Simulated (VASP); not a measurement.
Input of a VASP 6.6.1 run:

The input INCAR:

```
SYSTEM = GdZr
PREC     = Accurate       ! precision mode
ENCUT    = 520            ! plane-wave cutoff, eV
EDIFF    = 1E-7           ! SCF threshold, eV
ISMEAR   = -1             ! smearing method
SIGMA    = 0.05           ! smearing width, eV
LREAL    = .False.        ! projectors in reciprocal space
LASPH    = .True.         ! aspherical terms in the spheres
NELM     = 150            ! most SCF steps
ALGO     = Normal         ! electronic algorithm
ISIF     = 2              ! what is computed and relaxed
LWAVE    = .False.        ! write WAVECAR
LCHARG   = .False.        ! write CHGCAR
ISPIN    = 2              ! spin polarisation
MAGMOM   = 7 0            ! initial moments
LORBIT   = 11             ! projections on sites
LMAXMIX  = 6              ! l up to which the mixer works
GGA      = PS             ! functional
NBANDS   = 26             ! bands
```

File KPOINTS:

```
Automatic mesh
0
Gamma
  11 11 6
  0 0 0
```

POSCAR

```
GdZr
1.0
    3.2523271836      0.0000000000      0.0000000000
   -1.6261635918      2.8165979624      0.0000000000
    0.0000000000      0.0000000000      5.2189812497
Gd Zr
1 1
Direct
    0.6666666667      0.3333333333      0.5000000000
    0.3333333333      0.6666666667      0.0000000000
```

Potentials or basis: VASP PAW PBE potentials, release 64 (Gd, Zr_sv).

The run is started by

```console
$ cat potpaw_PBE.64/Gd/POTCAR potpaw_PBE.64/Zr_sv/POTCAR > POTCAR
$ mpirun -np 1 vasp_std > vasp.out
```

Problem. What does it give for the pressure?

Solution. 5.0 GPa.

Problem. Estimate the net moment.

Solution. 7.34 μB per cell.

Stress tensor (GPa, compression positive):
```
4.84 0.00 0.00
0.00 4.84 0.00
0.00 0.00 5.46
```

Caveat: the cell stands under pressure; the PAW data sets were made with another functional, which shifts forces and pressure a little. The state reached can hang on the start; a lower one may exist.

The PBEsol single point behind this (2 atoms in its input) took 4 min of wall time on one MPI rank of Intel Xeon Platinum 8259CL (Skylake/Cascade Lake). The host was shared, so the time is rough.
